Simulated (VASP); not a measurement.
Something may be wrong with this VASP 6.6.1 calculation of V5Ru4.

The input INCAR:

```
SYSTEM = V5Ru4
PREC = Accurate
ENCUT = 100
EDIFF = 1E-6
ISMEAR = -5
SIGMA = 0.05
LREAL = .FALSE.
LASPH = .TRUE.
NELM = 59
ALGO = Normal
ISIF = 2
LWAVE = .FALSE.
LCHARG = .FALSE.
ISPIN = 2
MAGMOM = 2 2 2 2 2 1 1 1 1
LORBIT = 11
NUPDOWN = 4
LMAXMIX = 4
LDAU = .TRUE.
LDAUTYPE = 2
LDAUL = 2 2
LDAUU = 3.5 1
LDAUJ = 0 0
LDAUPRINT = 1
GGA = CA
NBANDS = 74
```

The input KPOINTS:

```
Automatic mesh
0
G
  9 9 1
  0 0 0
```

POSCAR

```
V5Ru4
2.96
    1.000000000000      0.000000000000      0.000000000000
    0.000000000000      1.000000000000      0.000000000000
    0.000000000000      0.000000000000      9.243243243243
V Ru
5 4
Direct
    0.5000000000      0.5000000000      0.2741228070
    0.5000000000      0.5000000000      0.3870614035
    0.5000000000      0.5000000000      0.5000000000
    0.5000000000      0.5000000000      0.6129385965
    0.5000000000      0.5000000000      0.7258771930
    0.0000000000      0.0000000000      0.3305921053
    0.0000000000      0.0000000000      0.4435307018
    0.0000000000      0.0000000000      0.5564692982
    0.0000000000      0.0000000000      0.6694078947
```

Potentials or basis: VASP PAW LDA potentials, release 64 (V_sv, Ru_pv).

The run is started by

```console
$ cat potpaw_LDA.64/V_sv/POTCAR potpaw_LDA.64/Ru_pv/POTCAR > POTCAR
$ mpirun -np 1 vasp_std > vasp.out
```

OUTCAR:

```text
SYSTEM = V5Ru4
   PREC = Accurate
   ENCUT = 100
   EDIFF = 1E-6
   ISMEAR = -5
   LREAL = .FALSE.
   LASPH = .TRUE.
   NELM = 59
   ISIF = 2
   ISPIN = 2
   LORBIT = 11
   NUPDOWN = 4
   GGA = CA

 ion  position               nearest neighbor table
   1  0.500  0.500  0.274-   6 2.60   6 2.60   6 2.60   6 2.60
   2  0.500  0.500  0.387-   6 2.60   6 2.60   6 2.60   6 2.60   7 2.60   7 2.60   7 2.60   7 2.60

   3  0.500  0.500  0.500-   7 2.60   8 2.60   7 2.60   8 2.60   7 2.60   8 2.60   7 2.60   8 2.60

   4  0.500  0.500  0.613-   9 2.60   9 2.60   9 2.60   9 2.60   8 2.60   8 2.60   8 2.60   8 2.60

   5  0.500  0.500  0.726-   9 2.60   9 2.60   9 2.60   9 2.60
[... 565 lines left out ...]
      0.00000      0.00000     18.31500        -0.000000      0.000000      1.402310
 -----------------------------------------------------------------------------------
    total drift:                               -0.000000     -0.000000      0.000000

  FREE ENERGIE OF THE ION-ELECTRON SYSTEM (eV)
  ---------------------------------------------------
  free  energy   TOTEN  =       735.7791550471 eV

  energy  without entropy=      735.7791550471  energy(sigma->0) =      735.77915505

 total charge

# of ion       s       p       d       tot
------------------------------------------
    1        2.358   7.829   4.054  14.241
    2        2.406   7.821   4.009  14.236
    3        2.406   7.821   4.004  14.232
    4        2.406   7.821   4.009  14.236
    5        2.358   7.829   4.054  14.241
    6        0.977   7.319   6.928  15.224
    7        1.094   7.323   6.840  15.258
    8        1.094   7.323   6.840  15.258
    9        0.977   7.319   6.928  15.224
--------------------------------------------------
tot         16.077  68.406  47.667 132.149

 magnetization (x)

# of ion       s       p       d       tot
------------------------------------------
    1        0.039   0.012   2.090   2.141
    2       -0.008  -0.003  -1.063  -1.073
    3        0.014   0.012   1.220   1.246
    4       -0.008  -0.003  -1.063  -1.073
    5        0.039   0.012   2.090   2.141
    6        0.066   0.007   0.073   0.147
    7        0.033   0.003   0.159   0.195
    8        0.033   0.003   0.159   0.195
    9        0.066   0.007   0.073   0.147
--------------------------------------------------
tot          0.274   0.052   3.739   4.065
```

On the terminal:

```text
POSCAR found type information on POSCAR V Ru
[... 24 lines left out ...]
 -----------------------------------------------------------------------------
```

**Question.** What happened, and what is wrong with the input?

**Answer.** The run converged. The input holds a flaw that was put in on purpose: cutoff far too low (ENCUT = 100). The program doesn't stop on it, so the numbers can't be trusted though the run ends normally.

The LDA+U single point behind this (9 atoms in its input) took 2.1 min on one MPI rank of Intel Xeon Platinum 8488C (Sapphire Rapids). The host was shared, so the time is rough.
